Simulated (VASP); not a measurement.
# Mg2ZnSb2 (P3m1) in VASP: single point with PBEsol

Aim: the single point of Mg2ZnSb2 with PBEsol.

Everything below comes from runs of VASP 6.6.1. Logs are shortened: lines on timing, memory, paths and dates and some standing lists are left out, and cuts for length are marked.

## 1. The cell of the first run

Symmetry: P3m1, No. 156, trigonal system. The conventional cell has a = 4.437 Å, b = 4.437 Å, c = 7.265 Å, α = 90.00°, β = 90.00°, γ = 120.00°. Mg (site symmetry 3m) has 4 Sb at 2.78 to 2.81 Å and 3 Zn at 3.12 Å and 3 Mg at 3.70 Å within 3.7 Å. Mg (site symmetry 3m) has 6 Sb at 3.01 to 3.12 Å and 3 Mg at 3.70 Å and 3 Zn at 3.80 Å within 4.0 Å. Zn (site symmetry 3m) has 4 Sb at 2.76 to 2.88 Å and 3 Mg at 3.12 Å within 3.6 Å. Sb (site symmetry 3m) has 6 Mg at 2.78 to 3.01 Å and 1 Zn at 2.88 Å within 3.7 Å. Within 3.6 Å of Sb (site symmetry 3m) lie 3 Zn at 2.76 Å and 4 Mg at 2.81 to 3.12 Å.

## 2. Single point, PBEsol

The input, INCAR:

```
ALGO     = Normal         # electronic algorithm
EDIFF    = 1E-6           # SCF threshold, eV
ENCUT    = 520            # plane-wave cutoff, eV
GGA      = PS             # functional
ISIF     = 2              # what is computed and relaxed
ISMEAR   = 0              # smearing method
LASPH    = True           # aspherical terms in the spheres
LCHARG   = False          # write CHGCAR
LREAL    = False          # projectors in reciprocal space
LWAVE    = False          # write WAVECAR
NBANDS   = 21             # bands
NELM     = 60             # most SCF steps
PREC     = Accurate       # precision mode
SIGMA    = 0.01           # smearing width, eV
```

The input, KPOINTS:

```
k-points
0
Gamma
  6 6 4
```

The input, POSCAR:

```
Mg2ZnSb2
1.0
    4.4372440000      0.0000000000      0.0000000000
   -2.2186220000      3.8427660000      0.0000000000
    0.0000000000      0.0000000000      7.2654790000
Mg Zn Sb
2 1 2
Direct
    0.3333333333      0.6666666667      0.3766980000
    0.6666666667      0.3333333333      0.0096920000
    0.0000000000      0.0000000000      0.6229930000
    0.0000000000      0.0000000000      0.2269480000
    0.3333333333      0.6666666667      0.7636670000
```

Potentials or basis: VASP PAW PBE potentials, release 64 (Mg, Zn, Sb).

Run with:

```bash
cat potpaw_PBE.64/Mg/POTCAR potpaw_PBE.64/Zn/POTCAR potpaw_PBE.64/Sb/POTCAR > POTCAR
mpirun -np 1 vasp_std > vasp.out
```

OUTCAR:

```text
EDIFF = 1E-6
   ENCUT = 520
   GGA = PS
   ISIF = 2
   ISMEAR = 0
   LASPH = True
   LREAL = False
   NELM = 60
   PREC = Accurate

 ion  position               nearest neighbor table
   1  0.333  0.667  0.377-   4 2.78   4 2.78   4 2.78   5 2.81   3 3.12   3 3.12   3 3.12
   2  0.667  0.333  0.010-   4 3.01   4 3.01   4 3.01   5 3.12   5 3.12   5 3.12
   3  0.000  0.000  0.623-   5 2.76   5 2.76   5 2.76   4 2.88   1 3.12   1 3.12   1 3.12
   4  0.000  0.000  0.227-   1 2.78   1 2.78   1 2.78   3 2.88   2 3.01   2 3.01   2 3.01
   5  0.333  0.667  0.764-   3 2.76   3 2.76   3 2.76   1 2.81   2 3.12   2 3.12   2 3.12

  LATTYP: Found a hexagonal cell.
 ALAT       =     4.4372440000
 C/A-ratio  =     1.6373855033

  Lattice vectors:

 A1 = (   4.4372440000,   0.0000000000,   0.0000000000)
 A2 = (  -2.2186220000,   3.8427660000,   0.0000000000)
 A3 = (   0.0000000000,   0.0000000000,   7.2654790000)

Analysis of symmetry for initial positions (statically):
=====================================================================
 Subroutine PRICEL returns:
 Original cell was already a primitive cell.

 Routine SETGRP: Setting up the symmetry group for a
 hexagonal supercell.

 Subroutine GETGRP returns: Found  6 space group operations
 (whereof  6 operations were pure point group operations)
 out of a pool of 24 trial point group operations.

The static configuration has the point symmetry C_3v.

Analysis of symmetry for dynamics (positions and initial velocities):
=====================================================================
 Subroutine PRICEL returns:
 Original cell was already a primitive cell.

 Routine SETGRP: Setting up the symmetry group for a
 hexagonal supercell.

 Subroutine GETGRP returns: Found  6 space group operations
 (whereof  6 operations were pure point group operations)
 out of a pool of 24 trial point group operations.

The dynamic configuration has the point symmetry C_3v.

 Subroutine INISYM returns: Found  6 space group operations
 (whereof  6 operations are pure point group operations),
 and found     1 'primitive' translations

----------------------------------------------------------------------------------------

                                     Primitive cell

  volume of cell :     123.8858

  direct lattice vectors                    reciprocal lattice vectors
     4.437244000  0.000000000  0.000000000     0.225365114  0.130114610  0.000000000
    -2.218622000  3.842766000  0.000000000     0.000000000  0.260229220  0.000000000
     0.000000000  0.000000000  7.265479000     0.000000000  0.000000000  0.137637174

  length of vectors
     4.437244000  4.437243977  7.265479000     0.260229219  0.260229220  0.137637174

  position of ions in fractional coordinates (direct lattice)
     0.333333333  0.666666667  0.376698000
     0.666666667  0.333333333  0.009692000
     0.000000000  0.000000000  0.622993000
     0.000000000  0.000000000  0.226948000
     0.333333333  0.666666667  0.763667000

  ion indices of the primitive-cell ions
   primitive index   ion index
                 1           1
                 2           2
                 3           3
                 4           4
                 5           5

----------------------------------------------------------------------------------------

 KPOINTS: k-points

Automatic generation of k-mesh.
 Grid dimensions read from file:
 generate k-points for:    6    6    4

 Generating k-lattice:

  Cartesian coordinates                     Fractional coordinates (reciprocal lattice)
     0.037560852  0.021685768  0.000000000     0.166666667  0.000000000  0.000000000
     0.000000000  0.043371537  0.000000000     0.000000000  0.166666667  0.000000000
     0.000000000  0.000000000  0.034409294     0.000000000  0.000000000  0.250000000

  Length of vectors
     0.043371536  0.043371537  0.034409294

  Shift w.r.t. Gamma in fractional coordinates (k-lattice)
     0.000000000  0.000000000  0.000000000

 Subroutine IBZKPT returns following result:
 ===========================================

 Found     24 irreducible k-points:

 Following reciprocal coordinates:
            Coordinates               Weight
  0.000000  0.000000  0.000000      1.000000
  0.166667  0.000000  0.000000      6.000000
  0.333333  0.000000  0.000000      6.000000
  0.500000  0.000000  0.000000      3.000000
  0.166667  0.166667  0.000000      6.000000
  0.333333  0.166667  0.000000     12.000000
[... 16 lines left out ...]
  0.333333  0.166667  0.500000     12.000000
  0.333333  0.333333  0.500000      2.000000
   k-points           NKPTS =     24   k-points in BZ     NKDIM =     24   number of bands    NBANDS=     21
   number of dos      NEDOS =    301   number of ions     NIONS =      5
   total plane-waves  NPLWV =  69984
   dimension x,y,z NGX =    36 NGY =   36 NGZ =   54
   dimension x,y,z NGXF=    72 NGYF=   72 NGZF=  108
   ions per type =               2   1   2
   NGX,Y,Z   is equivalent  to a cutoff of  13.49, 13.49, 12.36 a.u.
   NGXF,Y,Z  is equivalent  to a cutoff of  26.98, 26.98, 24.71 a.u.
 SYSTEM =  unknown system
   PREC   = accura    normal or accurate (medium, high low for compatibility)
   ISTART =      0    job   : 0-new  1-cont  2-samecut
   ICHARG =      2    charge: 1-file 2-atom 10-const
   ISPIN  =      1    spin polarized calculation?
   LNONCOLLINEAR =      F non collinear calculations
   LSORBIT =      F    spin-orbit coupling
   LASPH  =      T    aspherical Exc in radial PAW
   ENCUT  =  520.0 eV  38.22 Ry    6.18 a.u.   8.25  8.25 13.51*2*pi/ulx,y,z
   NELM   =     60;   NELMIN=  2; NELMDL= -5     # of ELM steps
   EDIFF  = 0.1E-05   stopping-criterion for ELM
   LREAL  =      F    real-space projection
   EDIFFG = 0.1E-04   stopping-criterion for IOM
   NSW    =      0    number of steps for IOM
   IBRION =     -1    ionic relax: 0-MD 1-quasi-New 2-CG
   NFREE  =      0    steps in history (QN), initial steepest desc. (CG)
   ISIF   =      2    stress and relaxation
   ISYM   =      2    0-nonsym 1-usesym 2-fastsym
   POTIM  = 0.5000    time-step for ionic-motion
   TEBEG  =    0.0;   TEEND  =   0.0 temperature during run
   PSTRESS=    0.0 pullay stress
   NELECT =      26.0000    total number of electrons
   NUPDOWN=      -1.0000    fix difference up-down
   EMIN   =  10.00;   EMAX   =-10.00  energy-range for DOS
   EFERMI =   0.00;   METHOD = LEGACY
   ISMEAR =     0;   SIGMA  =   0.01  broadening in eV -4-tet -1-fermi 0-gaus
   EFERMI_NEDOS =   21; number of points for ismear=-14 and -15
   IALGO  =     38    algorithm
   IMIX   =      4    mixing-type and parameters
     AMIX     =   0.40;   BMIX     =  1.00
     AMIX_MAG =   1.60;   BMIX_MAG =  1.00
  volume/ion in A,a.u.               =      24.78       167.20
  Fermi-wavevector in a.u.,A,eV,Ry     =   0.972879  1.838475 12.877824  0.946493
  Thomas-Fermi vector in A             =   2.103213
   LORBIT       =      0    0 simple, 1 ext, 2 COOP (PROOUT), +10 PAW based schemes
   GGA     = PS    functional components
   LHFCALC =     F    Hartree Fock is set to
   AEXX    =    0.0000 exact exchange contribution
   IVDW    =     0    specifies the selected vdW correction
   LEPSILON=     F    determine dielectric tensor
   LRPA    =     F    only Hartree local field effects (RPA)
 non-spin polarized calculation
 Gauss-broadening in eV      SIGMA  =   0.01
  energy-cutoff  :      520.00
  volume of cell :      123.89
 maximum number of plane-waves:      3362
 NGX is ok and might be reduce to    36
   NGX = 17   NGY = 17   NGZ = 27

 number of electron      25.9999990 magnetization

 Free energy of the ion-electron system (eV)
  ---------------------------------------------------
  ext. energy  EPLUGINS =         0.00000000
  ---------------------------------------------------
  free energy    TOTEN  =       -15.31150249 eV

  energy without entropy =      -15.31125045  energy(sigma->0) =      -15.31137647

 E-fermi :   4.5069     XC(G=0):  -9.3138

 val. band max:        4.4672151156   @ k =   0.0000   0.0000   0.0000
 cond. band min:       4.5116801156   @ k =   0.0000   0.3333   0.2500
 fundamental gap:      0.0444650000
 Fermi energy:         4.5068917411

 k-point     1 :       0.0000    0.0000    0.0000
  band No.  band energies     occupation
      1      -6.2242      2.00000
      2      -4.9723      2.00000
      3      -2.8653      2.00000
      4      -2.8653      2.00000
      5      -2.7727      2.00000
      6      -2.7727      2.00000
[... 13 lines left out ...]
     20       8.5637      0.00000
     21       9.1345      0.00000

 k-point     2 :       0.1667    0.0000    0.0000
  band No.  band energies     occupation
      1      -6.0153      2.00000
      2      -4.8467      2.00000
      3      -2.8562      2.00000
      4      -2.8516      2.00000
      5      -2.7923      2.00000
      6      -2.7727      2.00000
[... 13 lines left out ...]
     20       8.8645      0.00000
     21       9.2710      0.00000

 k-point     3 :       0.3333    0.0000    0.0000
  band No.  band energies     occupation
      1      -5.4698      2.00000
      2      -4.6138      2.00000
      3      -2.8426      2.00000
      4      -2.8305      2.00000
      5      -2.7797      2.00000
      6      -2.7648      2.00000
[... 13 lines left out ...]
     20      10.4404      0.00000
     21      10.5543      0.00000
[... 457 lines left out ...]
 k-point    23 :       0.3333    0.1667    0.5000
  band No.  band energies     occupation
      1      -4.8647      2.00000
      2      -4.7431      2.00000
      3      -2.8524      2.00000
      4      -2.8243      2.00000
      5      -2.7729      2.00000
      6      -2.7498      2.00000
[... 13 lines left out ...]
     20      10.3728      0.00000
     21      10.5955      0.00000

 k-point    24 :       0.3333    0.3333    0.5000
  band No.  band energies     occupation
      1      -4.7231      2.00000
      2      -4.5934      2.00000
      3      -2.8510      2.00000
      4      -2.8209      2.00000
      5      -2.7716      2.00000
      6      -2.7444      2.00000
[... 13 lines left out ...]
     20      10.0557      0.00000
     21      10.5455      0.00000

------------------------ aborting loop because EDIFF is reached ----------------------------------------

  FORCE on cell =-STRESS in cart. coord.  units (eV):
  Direction    XX          YY          ZZ          XY          YZ          ZX
  --------------------------------------------------------------------------------------
  -------------------------------------------------------------------------------------
  Total       -0.5054213     -0.5054213     -0.6303604      0.0000000      0.0000000     -0.0000000
  in kB       -6.5364598     -6.5364598     -8.1522597      0.0000000      0.0000000     -0.0000000
  external PRESSURE =      -7.0750598 kB  Pullay stress =       0.0000000 kB

 VOLUME and BASIS-vectors are now :
 -----------------------------------------------------------------------------
  energy-cutoff  :      520.00
  volume of cell :      123.89
      direct lattice vectors                 reciprocal lattice vectors
     4.437244000  0.000000000  0.000000000     0.225365114  0.130114610  0.000000000
    -2.218622000  3.842766000  0.000000000     0.000000000  0.260229220  0.000000000
     0.000000000  0.000000000  7.265479000     0.000000000  0.000000000  0.137637174

 POSITION                                       TOTAL-FORCE (eV/Angst)
 -----------------------------------------------------------------------------------
     -0.00000      2.56184      2.73689         0.000000     -0.000000      0.018514
      2.21862      1.28092      0.07042         0.000000      0.000000     -0.016611
      0.00000      0.00000      4.52634        -0.000000      0.000000     -0.012128
      0.00000      0.00000      1.64889         0.000000      0.000000     -0.119923
     -0.00000      2.56184      5.54841         0.000000      0.000000      0.130148
 -----------------------------------------------------------------------------------
    total drift:                                0.000000     -0.000000      0.000002

  FREE ENERGIE OF THE ION-ELECTRON SYSTEM (eV)
  ---------------------------------------------------
  free  energy   TOTEN  =       -15.3115024879 eV

  energy  without entropy=      -15.3112504550  energy(sigma->0) =      -15.31137647
```

Run time: 50 s. Hardware: 1 thread of Intel Xeon Platinum 8488C (Sapphire Rapids), shared host; peak memory 0.28 GiB.

What came out:

```yaml
Free_energy: -15.3115 eV
Pressure: -0.7 GPa
Largest_force: 0.130 eV/Å
Band_gap_on_the_k_mesh: zero (filled and empty bands touch)
```

Forces in eV/Å, atoms in the order of the input:
```
Mg   0.000  0.000  0.019
Mg   0.000  0.000 -0.017
Zn   0.000  0.000 -0.012
Sb   0.000  0.000 -0.120
Sb   0.000  0.000  0.130
```

Caveat: semilocal functionals underestimate gaps, and a narrow one can read as zero; the PAW data sets were made with another functional, which shifts forces and pressure a little; spin-orbit coupling is left out, which moves the levels of the heavy elements.

The gap in the log of VASP goes by the Fermi energy; the results here count the filled bands.